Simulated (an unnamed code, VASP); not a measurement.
**Cross-check of C (amorphous carbon) between VASP and the unnamed code**

Wanted: the spread between two codes on one cell, functional and k mesh. Of the first pair: The structure shown is the start of the unnamed-code relaxation below; VASP solves that cell, so the two are compared at the walk's first step.

Method: plane waves, with VASP 6.6.1 beside it; PBE, in the unnamed code.

## Step 1: The structure

The cell holds 80 atoms: 80 C. Its edges and angles: a = 8.237 Å, b = 7.783 Å, c = 7.921 Å, α = 91.2°, β = 93.0°, γ = 88.3°. As first built, before any earlier steps moved the atoms or strained the cell (in the runner's words): 80 atoms (80 C) placed at random at 2.78 g/cm^3, melted at 5500 K for 10 ps at fixed volume with the Tersoff potential (Tersoff, Phys. Rev. B 39, 5566 (1989)). Quenched from 5500 K to 100 K at 10 K/ps and fixed volume, held 5 ps.

## Step 2: unnamed code: relaxation, PBE

The unnamed code runs on its default PAW (the set named soft_2) files.

The two programs are compared at the cell with which this relaxation starts, whose forces are those of its first step.

input.yaml reads:

```yaml
crystal:
  lattice:
    - [8.23307, 0.11424, -0.21147]
    - [0.11424, 7.78157, -0.0817]
    - [-0.21147, -0.0817, 7.91737]
  atoms:
    - { symbol: C, position: [0.98798, 0.85019, 0.02538] }
    - { symbol: C, position: [0.18015, 0.21023, 0.60618] }
    - { symbol: C, position: [0.90175, 0.92431, 0.31619] }
    - { symbol: C, position: [0.82887, 0.47211, 0.72005] }
    - { symbol: C, position: [0.31166, 0.84807, 0.73478] }
    - { symbol: C, position: [0.92481, 0.02993, 0.59303] }
    - { symbol: C, position: [0.5371, 0.56829, 0.73489] }
    - { symbol: C, position: [0.07818, 0.169, 0.313] }
    - { symbol: C, position: [0.08642, 0.95828, 0.9128] }
    - { symbol: C, position: [0.73012, 0.004, 0.10619] }
    - { symbol: C, position: [0.27856, 0.50503, 0.61396] }
    - { symbol: C, position: [0.12027, 0.53371, 0.70489] }
    - { symbol: C, position: [0.40651, 0.23166, 0.88644] }
    - { symbol: C, position: [0.91401, 0.72764, 0.87745] }
    - { symbol: C, position: [0.001, 0.42249, 0.44689] }
    - { symbol: C, position: [0.3226, 0.40141, 0.87927] }
    - { symbol: C, position: [0.78591, 0.8205, 0.76748] }
    - { symbol: C, position: [0.50981, 0.17923, 0.19534] }
    - { symbol: C, position: [0.93347, 0.17831, 0.70569] }
    - { symbol: C, position: [0.66262, 0.4661, 0.47352] }
    - { symbol: C, position: [0.98483, 0.50538, 0.2727] }
    - { symbol: C, position: [0.23623, 0.171, 0.08714] }
    - { symbol: C, position: [0.46279, 0.57663, 0.11641] }
    - { symbol: C, position: [0.83054, 0.29552, 0.2468] }
    - { symbol: C, position: [0.74956, 0.52946, 0.03592] }
    - { symbol: C, position: [0.39389, 0.4821, 0.734] }
    - { symbol: C, position: [0.06657, 0.67582, 0.2767] }
    - { symbol: C, position: [0.05948, 0.39641, 0.14212] }
    - { symbol: C, position: [0.46095, 0.24596, 0.35979] }
    - { symbol: C, position: [0.21635, 0.67047, 0.38297] }
    - { symbol: C, position: [0.40999, 0.08314, 0.44671] }
    - { symbol: C, position: [0.6594, 0.21192, 0.63438] }
    - { symbol: C, position: [0.74678, 0.18466, 0.35803] }
    - { symbol: C, position: [0.39706, 0.87442, 0.18095] }
    - { symbol: C, position: [0.13276, 0.39607, 0.83149] }
    - { symbol: C, position: [0.00596, 0.87562, 0.62667] }
    - { symbol: C, position: [0.37325, 0.84497, 0.58193] }
    - { symbol: C, position: [0.88228, 0.94084, 0.14193] }
    - { symbol: C, position: [0.654, 0.11021, 0.21928] }
    - { symbol: C, position: [0.92598, 0.72182, 0.54218] }
    - { symbol: C, position: [0.97294, 0.53495, 0.59322] }
    - { symbol: C, position: [0.67895, 0.56226, 0.63346] }
    - { symbol: C, position: [0.19784, 0.08303, 0.24197] }
    - { symbol: C, position: [0.24039, 0.36978, 0.15633] }
    - { symbol: C, position: [0.69086, 0.55214, 0.33741] }
    - { symbol: C, position: [0.96198, 0.77655, 0.37591] }
    - { symbol: C, position: [0.28151, 0.82108, 0.43311] }
    - { symbol: C, position: [0.30965, 0.5034, 0.03937] }
    - { symbol: C, position: [0.75032, 0.74207, 0.59982] }
    - { symbol: C, position: [0.03941, 0.47205, 0.97346] }
    - { symbol: C, position: [0.52057, 0.94801, 0.54219] }
    - { symbol: C, position: [0.67898, 0.94252, 0.81465] }
    - { symbol: C, position: [0.62751, 0.28321, 0.46548] }
    - { symbol: C, position: [0.80421, 0.28355, 0.70797] }
    - { symbol: C, position: [0.58582, 0.04839, 0.68894] }
    - { symbol: C, position: [0.10439, 0.74022, 0.11535] }
    - { symbol: C, position: [0.07647, 0.2627, 0.46429] }
    - { symbol: C, position: [0.59803, 0.58846, 0.01175] }
    - { symbol: C, position: [0.52301, 0.68142, 0.87323] }
    - { symbol: C, position: [0.63073, 0.96615, 0.97779] }
    - { symbol: C, position: [0.41519, 0.82049, 0.87763] }
    - { symbol: C, position: [0.44082, 0.15124, 0.73842] }
    - { symbol: C, position: [0.63758, 0.82486, 0.47555] }
    - { symbol: C, position: [0.10057, 0.22285, 0.76909] }
    - { symbol: C, position: [0.44918, 0.94683, 0.0185] }
    - { symbol: C, position: [0.13917, 0.11663, 0.92715] }
    - { symbol: C, position: [0.15749, 0.61918, 0.99426] }
    - { symbol: C, position: [0.97255, 0.24826, 0.19182] }
    - { symbol: C, position: [0.48041, 0.72273, 0.22255] }
    - { symbol: C, position: [0.31492, 0.96992, 0.32006] }
    - { symbol: C, position: [0.33194, 0.15349, 0.5958] }
    - { symbol: C, position: [0.13138, 0.85329, 0.76264] }
    - { symbol: C, position: [0.87385, 0.54484, 0.90974] }
    - { symbol: C, position: [0.09779, 0.6846, 0.82313] }
    - { symbol: C, position: [0.33229, 0.38428, 0.32884] }
    - { symbol: C, position: [0.79403, 0.47785, 0.21132] }
    - { symbol: C, position: [0.84441, 0.04311, 0.43465] }
    - { symbol: C, position: [0.61152, 0.71977, 0.33812] }
    - { symbol: C, position: [0.28582, 0.51275, 0.43908] }
    - { symbol: C, position: [0.40399, 0.13485, 0.04259] }
kpoints:
  mp_grid: { grid: [2, 2, 2] }
hamiltonian:
  xc: pbe
scf:
  occupations: { method: gaussian, width: 0.05 }
output:
  forces: true
  eigenvalues: true
  stress: true
relax:
  f_tol: 0.05
  max_steps: 70
```

Launch:

```sh
dft run input.yaml --threads 4 --pin off --max-ram 15872MiB --backend cpu --events-out ev --progress --plain --runs-dir out
```

Numbers of over 12 decimals in the logs are rounded to 6 here.

Log:

```text
Warning: output.stress: scf.convergence.dr2_threshold = 1e-7 eV (the SCF's general default) is looser than the 8e-9 eV advised for a printed stress (1e-10 eV for each atom of the cell: 80). What an SCF threshold leaves in a stress goes as its square root, and in the free energy as the threshold itself, and one threshold admits the most on a small cell: [figures from the program's tests cut] Every solve of this run an [...]
Engine: dft, x86_64-unknown-linux-gnu
Pseudopotentials: kind: paw
Pseudopotential: C, paw, valence charge 4, recommended cutoff 420 eV (normal), C.paw
Functional definition: PBE
  parameter kappa = 0.804
  parameter beta = 0.066725
  exchange = pbe_x(kappa = kappa, mu = beta*pi^2/3)
  correlation = pbe_c(beta = beta)
Crystal: 80 atoms, lattice volume = 506.734 Å³
Basis set: ecut = 420 eV, 9897 PW (Γ), exchange–correlation on 120×108×108 points (8 copies of the dense FFT grid, shifted against one another)
Bands: 240, of which v1, the nominal top of the filled ones, is band 160 counted from 1 (159 counted from 0)
Symmetry: 1 space group operations
Space group: P1 (ITA 1), of the structure as read, at distance tolerance 8.0e-5 Å
k-points: 8
Non-local potential: C, projectors of the file, l = 0: 2, l = 1: 2, l = 2: 1
PAW form: soft (Blöchl's): semilocal exchange-correlation on the pseudo side does not see the compensation charge
PAW one-centre angular grid: C, 110 points (default); XC on 64 Gauss nodes
Initial density: superposition of atomic densities (neutral atoms: chi_scale 0, normalization atom), corrected by the library's trained network
Initial wavefunctions: pseudopotential atomic-orbital guess
Functional: x = pbe(κ = 0.804, μ = 0.219515), c = pbe(β = 0.066725)
SCF iter   1: F=—  HF=-20007.593963 eV  |F-HF|=—  |Δ(HF+E_count)|=         —  Δρ=1.76e-2  dr2=2.64e0  ethr=1.77e-3  ⟨swp⟩=6.2  Hψ=8669  notcnv=0  defer=410
preconditioner: auto → Resta (q_TF=auto, 2.527 Å⁻¹)  ε∞=4.3  [insulator: Δε(μ)=0.061 eV  Ē_g=16.141 eV  σ=0.050 eV  W_gap=0.60  n_scr=138 (ndim 8)  ℏωp=29.5 eV  f_vac=0.010  D(μ)=5.85/eV (n_scr^D=26)  ε∞_Penn≈4.3]
SCF iter   2: F=—  HF=-20007.230300 eV  |F-HF|=—  |Δ(HF+E_count)|=   3.64e-1  Δρ=8.61e-3  dr2=6.88e-1  ethr=8.25e-4  ⟨swp⟩=1.0  Hψ=2208  notcnv=0  defer=479
preconditioner: auto → Kerker (q_TF=auto, 2.527 Å⁻¹)  [metal: Δε(μ)=0.035 eV  Ē_g=16.144 eV  σ=0.050 eV  W_gap=0.37  n_scr=138 (ndim 8)  ℏωp=29.5 eV  f_vac=0.010  D(μ)=7.00/eV (n_scr^D=28)]
SCF iter   3: F=—  HF=-20007.108212 eV  |F-HF|=—  |Δ(HF+E_count)|=   1.22e-1  Δρ=1.82e-3  dr2=2.13e-2  ethr=2.15e-4  ⟨swp⟩=2.0  Hψ=2058  notcnv=0  defer=579
SCF iter   4: F=—  HF=-20007.105773 eV  |F-HF|=—  |Δ(HF+E_count)|=   2.44e-3  Δρ=4.42e-4  dr2=2.64e-3  ethr=6.67e-6  ⟨swp⟩=2.0  Hψ=2744  notcnv=0  defer=579
SCF iter   5: F=—  HF=-20007.105603 eV  |F-HF|=—  |Δ(HF+E_count)|=   1.70e-4  Δρ=1.43e-4  dr2=3.68e-4  ethr=8.25e-7  ⟨swp⟩=2.2  Hψ=2297  notcnv=0  defer=579
SCF iter   6: F=-20007.105553 eV  HF=-20007.105586 eV  |F-HF|=3.32e-5  |Δ(HF+E_count)|=   1.67e-5  Δρ=4.20e-5  dr2=4.49e-5  ethr=1.95e-8  ⟨swp⟩=14.1  Hψ=12124  notcnv=0
SCF 1 converged in 6 iterations: F = -20007.105553 eV  dr2 = 4.49e-5
  greatest PAW one-centre occupation: 0.718 electrons in one spin orbital (limit 2), on the C atom at site 38 (counted from 0), in its partial waves of l = 0
relax step   1: F+E_penalty+E_count = -20007.10555297 eV  Δ(F+E_penalty+E_count) = +0.000e0 eV  max|allowed force component| = 1.821e0 eV/Å  Δτ_max = 0.0000 Å  (6 SCF iters, dr2 threshold 6.25e-5 eV, accepted)
Initial density: handed on by an earlier stage of this run
Initial wavefunctions: those handed on with the density
iter 1 solved again at ethr=2.11e-4 eV; its pass at ethr=3.10e-3 eV (dr2=6.76e-1 eV) is discarded
SCF iter   1: F=—  HF=-20008.161402 eV  |F-HF|=—  |Δ(HF+E_count)|=         —  Δρ=1.34e-2  dr2=6.80e-1  ethr=2.11e-4  ⟨swp⟩=1.0  Hψ=5834  notcnv=0  defer=581
[...]
--- Relaxed structure (17 steps of the walk, 14 accepted, 0 SCFs on fresh bases) ---
  F+E_penalty+E_count = -20010.28490504 eV   max|allowed force component| = 1.744e-2 eV/Å
  atoms:
    - { symbol: C, position: [1.004613, 0.868674, 0.025958] }
    - { symbol: C, position: [0.180781, 0.202600, 0.607621] }
    - { symbol: C, position: [0.899756, 0.928845, 0.307638] }
    - { symbol: C, position: [0.827612, 0.477105, 0.723509] }
    - { symbol: C, position: [0.316364, 0.854229, 0.731901] }
    - { symbol: C, position: [0.918122, 0.022695, 0.599262] }
    - { symbol: C, position: [0.535917, 0.584183, 0.727125] }
    - { symbol: C, position: [0.070148, 0.157267, 0.318041] }
    - { symbol: C, position: [0.098789, 0.960313, 0.906558] }
    - { symbol: C, position: [0.734832, 0.021774, 0.101337] }
    - { symbol: C, position: [0.280418, 0.506254, 0.614738] }
    - { symbol: C, position: [0.121745, 0.534168, 0.702108] }
    - { symbol: C, position: [0.415631, 0.235454, 0.894305] }
    - { symbol: C, position: [0.921074, 0.733512, 0.882225] }
    - { symbol: C, position: [-0.00333928, 0.414312, 0.446231] }
    - { symbol: C, position: [0.328781, 0.401825, 0.882948] }
    - { symbol: C, position: [0.792891, 0.819856, 0.770737] }
    - { symbol: C, position: [0.508405, 0.209285, 0.186796] }
    - { symbol: C, position: [0.926055, 0.178272, 0.707727] }
    - { symbol: C, position: [0.656796, 0.470546, 0.474060] }
    - { symbol: C, position: [0.976097, 0.487231, 0.267411] }
    - { symbol: C, position: [0.235603, 0.169947, 0.088227] }
    - { symbol: C, position: [0.467254, 0.561881, 0.125585] }
    - { symbol: C, position: [0.803679, 0.274941, 0.236449] }
[...]
- { symbol: C, position: [0.875515, 0.547655, 0.909870] }
    - { symbol: C, position: [0.101986, 0.686521, 0.821457] }
    - { symbol: C, position: [0.321250, 0.376321, 0.331265] }
    - { symbol: C, position: [0.792167, 0.466308, 0.209882] }
    - { symbol: C, position: [0.803622, 0.012591, 0.442272] }
    - { symbol: C, position: [0.624524, 0.731303, 0.328813] }
    - { symbol: C, position: [0.283195, 0.510313, 0.437561] }
    - { symbol: C, position: [0.404078, 0.135058, 0.046596] }
```

It took 3.9 min on 4 threads of Intel Xeon Platinum 8375C at 2.90GHz (Ice Lake), shared host; peak memory 3.1 GiB.

The column dr2 measures how far the density is from self-consistency, as an energy; F and HF (Harris–Foulkes) agree once it is small.

## Step 3: VASP: single point, PBE, start cell, pair 1

The same cell, functional, mesh and smearing now go to VASP, with its own data sets.

Lines of VASP's logs that name or quote its potential files are left out.

INCAR reads:

```
SYSTEM = C
PREC = Accurate
ENCUT = 520
EDIFF = 1E-06
NELM = 120
ISMEAR = 0
SIGMA = 0.05
LREAL = Auto
ALGO = Normal
GGA = PE
NBANDS = 216
LORBIT = 11
LWAVE = .FALSE.
LCHARG = .FALSE.
ISIF = 2
LASPH = .TRUE.
GGA_COMPAT = .FALSE.
EFERMI = MIDGAP
KPAR = 8
```

POSCAR reads:

```
C
1.0
    8.2330700000      0.1142400000     -0.2114700000
    0.1142400000      7.7815700000     -0.0817000000
   -0.2114700000     -0.0817000000      7.9173700000
C
80
Direct
    0.9879841590      0.8501891928      0.0253858879
    0.1801481569      0.2102332811      0.6061826073
    0.9017500717      0.9243143689      0.3161920652
    0.8288687052      0.4721075061      0.7200436570
    0.3116576688      0.8480714598      0.7347760286
    0.9248054779      0.0299297603      0.5930269617
    0.5371005224      0.5682892131      0.7348917477
    0.0781827795      0.1689942433      0.3130004209
    0.0864144145      0.9582775293      0.9127987362
    0.7301162131      0.0040052373      0.1061873960
    0.2785643604      0.5050314463      0.6139626005
    0.1202698838      0.5337161397      0.7048853446
    0.4065058374      0.2316605899      0.8864421468
    0.9140126253      0.7276386713      0.8774548025
    0.0010008511      0.4224850434      0.4468944458
    0.3225993035      0.4014077762      0.8792711582
    0.7859115359      0.8205054602      0.7674811217
    0.5098137437      0.1792334830      0.1953367959
    0.9334745530      0.1783077625      0.7056850454
    0.6626188360      0.4660998632      0.4735163778
    0.9848249180      0.5053829787      0.2726979685
    0.2362293602      0.1709979556      0.0871408000
    0.4627853338      0.5766242865      0.1164118159
    0.8305444081      0.2955164418      0.2467964639
    0.7495636744      0.5294566843      0.0359168311
    0.3938925767      0.4820967831      0.7340043184
    0.0665738892      0.6758148467      0.2766944646
    0.0594758875      0.3964132136      0.1421260249
    0.4609442239      0.2459576113      0.3597874814
    0.2163461546      0.6704653937      0.3829715858
    0.4099890457      0.0831399463      0.4467131026
    0.6593947462      0.2119238089      0.6343844461
    0.7467828992      0.1846591480      0.3580240449
    0.3970658846      0.8744151099      0.1809448386
    0.1327558689      0.3960726305      0.8314924044
    0.0059627028      0.8756225256      0.6266726568
    0.3732546324      0.8449712831      0.5819314129
    0.8822751730      0.9408390420      0.1419336573
    0.6539942413      0.1102094696      0.2192779011
    0.9259841727      0.7218223533      0.5421738228
    0.9729343092      0.5349457955      0.5932211694
    0.6789477337      0.5622632005      0.6334570673
    0.1978342616      0.0830253894      0.2419640847
    0.2403860834      0.3697853643      0.1563329628
    0.6908571628      0.5521434537      0.3374107417
    0.9619836739      0.7765546522      0.3759045242
    0.2815097724      0.8210843867      0.4331126960
    0.3096557265      0.5033998921      0.0393704813
    0.7503239525      0.7420723968      0.5998201828
    0.0394055761      0.4720550667      0.9734545684
    0.5205660124      0.9480127592      0.5421922604
    0.6789812975      0.9425206107      0.8146503332
    0.6275155903      0.2832130201      0.4654751800
    0.8042104418      0.2835504737      0.7079664656
    0.5858158658      0.0483916792      0.6889454555
    0.1043874880      0.7402232052      0.1153477806
    0.0764687145      0.2626971774      0.4642871558
    0.5980344533      0.5884597411      0.0117518199
    0.5230146926      0.6814169346      0.8732285697
    0.6307246797      0.9661458207      0.9777885158
    0.4151866043      0.8204862997      0.8776314915
    0.4408169818      0.1512381570      0.7384239621
    0.6375790321      0.8248612501      0.4755518565
    0.1005676921      0.2228529515      0.7690905106
    0.4491818984      0.9468264926      0.0184965741
    0.1391753066      0.1166279378      0.9271462499
    0.1574891850      0.6191859922      0.9942558872
    0.9725538318      0.2482619249      0.1918249315
    0.4804159809      0.7227333205      0.2225538127
    0.3149226213      0.9699163790      0.3200606836
    0.3319367804      0.1534852279      0.5957956258
    0.1313842865      0.8532851709      0.7626392645
    0.8738464822      0.5448382648      0.9097346217
    0.0977956052      0.6846018770      0.8231284896
    0.3322867441      0.3842805449      0.3288420774
    0.7940290323      0.4778540200      0.2113143623
    0.8444105217      0.0431076882      0.4346505710
    0.6115185973      0.7197730717      0.3381202720
    0.2858198375      0.5127526352      0.4390768919
    0.4039930172      0.1348478447      0.0425961490
```

KPOINTS reads:

```
Automatic mesh
0
Gamma
2 2 2
0 0 0
```

PAW data sets: C (PBE family, release 64).

Launch:

```sh
mpirun -np 8 vasp_std
```

Log:

```text
[banner, memory and clock lines left out]
running    8 mpi-ranks, on    1 nodes
[...]
|                                                                             |
|           W    W    AA    RRRRR   N    N  II  N    N   GGGG   !!!           |
|           W    W   A  A   R    R  NN   N  II  NN   N  G    G  !!!           |
|           W    W  A    A  R    R  N N  N  II  N N  N  G       !!!           |
|           W WW W  AAAAAA  RRRRR   N  N N  II  N  N N  G  GGG   !            |
|           WW  WW  A    A  R   R   N   NN  II  N   NN  G    G                |
|           W    W  A    A  R    R  N    N  II  N    N   GGGG   !!!           |
|                                                                             |
|     For optimal performance we recommend to set                             |
|       NCORE = 2 up to number-of-cores-per-socket                            |
|     NCORE specifies how many cores store one orbital (NPAR=cpu/NCORE).      |
|     This setting can greatly improve the performance of VASP for DFT.       |
|     The default, NCORE=1 might be grossly inefficient on modern             |
|     multi-core architectures or massively parallel machines. Do your        |
|     Unfortunately you need to use the default for GW and RPA                |
|     calculations (for HF NCORE is supported but not extensively tested      |
|     yet).                                                                   |
|                                                                             |

 LDA part: xc-table for (Slater+PW92), standard interpolation
 POSCAR, INCAR and KPOINTS ok, starting setup
[...]
entering main loop
       N       E                     dE             d eps       ncg     rms          rms(c)
DAV:   1     0.119550293802E+04    0.11955E+04   -0.17061E+05  3456   0.144E+03
DAV:   2    -0.601513798939E+03   -0.17970E+04   -0.16923E+04  4160   0.301E+02
DAV:   3    -0.710183484755E+03   -0.10867E+03   -0.10616E+03  4152   0.697E+01
DAV:   4    -0.712728463067E+03   -0.25450E+01   -0.25278E+01  4296   0.107E+01
[...]
DAV:  16    -0.669646797067E+03   -0.96450E-05   -0.11697E-05  4128   0.844E-03    0.465E-03
DAV:  17    -0.669646798235E+03   -0.11680E-05   -0.18494E-06  2880   0.359E-03    0.244E-03
DAV:  18    -0.669646798610E+03   -0.37435E-06   -0.85097E-07  2656   0.221E-03
   1 F= -.66964680E+03 E0= -.66964205E+03  d E =-.949690E-02
```

Hardware: 8 MPI ranks of AMD EPYC 7R43 (Zen 3), shared host.

OUTCAR, selected parts (step 3):

```text
  FREE ENERGIE OF THE ION-ELECTRON SYSTEM (eV)
  ---------------------------------------------------
  free  energy   TOTEN  =      -669.6467986096 eV

  energy  without entropy=     -669.6373017091  energy(sigma->0) =     -669.64205016
```

The run ends at a pressure of 43.15 GPa, with forces up to 2.3 eV/Å.

## Step 4: Side by side

Known differences besides the potentials themselves: the cutoff is 420 eV in the unnamed code and 520 eV in VASP (PREC = Accurate, projectors in real space). Total energies have different zeros and are not compared.

Forces on 8 of the 80 atoms, those with the largest forces and the largest differences (eV/Å; atoms numbered as in POSCAR):

```
atom        unnamed x, y, z           VASP x, y, z
 C18  -1.208, 0.990, -0.620  -1.241, 1.000, -0.643
 C23  -0.466, -1.152, 0.325  -0.495, -1.177, 0.324
 C24   -1.497, 0.049, 0.079   -1.535, 0.047, 0.075
 C54   -0.794, 0.845, 0.867   -0.797, 0.861, 0.889
 C56    0.945, 0.798, 0.561    0.965, 0.809, 0.586
 C66    0.341, 1.357, 0.188    0.349, 1.381, 0.197
 C67   1.026, 0.082, -0.168   1.074, 0.083, -0.170
 C68  0.326, -1.288, -1.821  0.326, -1.318, -1.862
```

The forces differ by 14 meV/Å r.m.s., which is 2.8 % of the r.m.s. force of 0.511 eV/Å (both taken over all components).

## Step 5: unnamed code: relaxation, PBE

This run makes the geometry at which the two programs are then compared.

The structure compared here is the end of the unnamed-code relaxation.

This is the run of step 2 again, met here at its other cell.

(Part 1 of 2 ends here.)

[Lines on the potential files, build, host, timing and source positions are cut from VASP's logs without a mark.]

[Logs are printed without paths, hosts, clocks, repeated set-up lines and the standing remarks that a program may print on its own settings, such as how far it seeks lower states.]

[Hosts, paths, dates, database ids (printed as entryN), source tags and the programs' standing remarks are cut or masked in the printed files.]

[VASP runs that did not converge can be left out without a line of their own.]
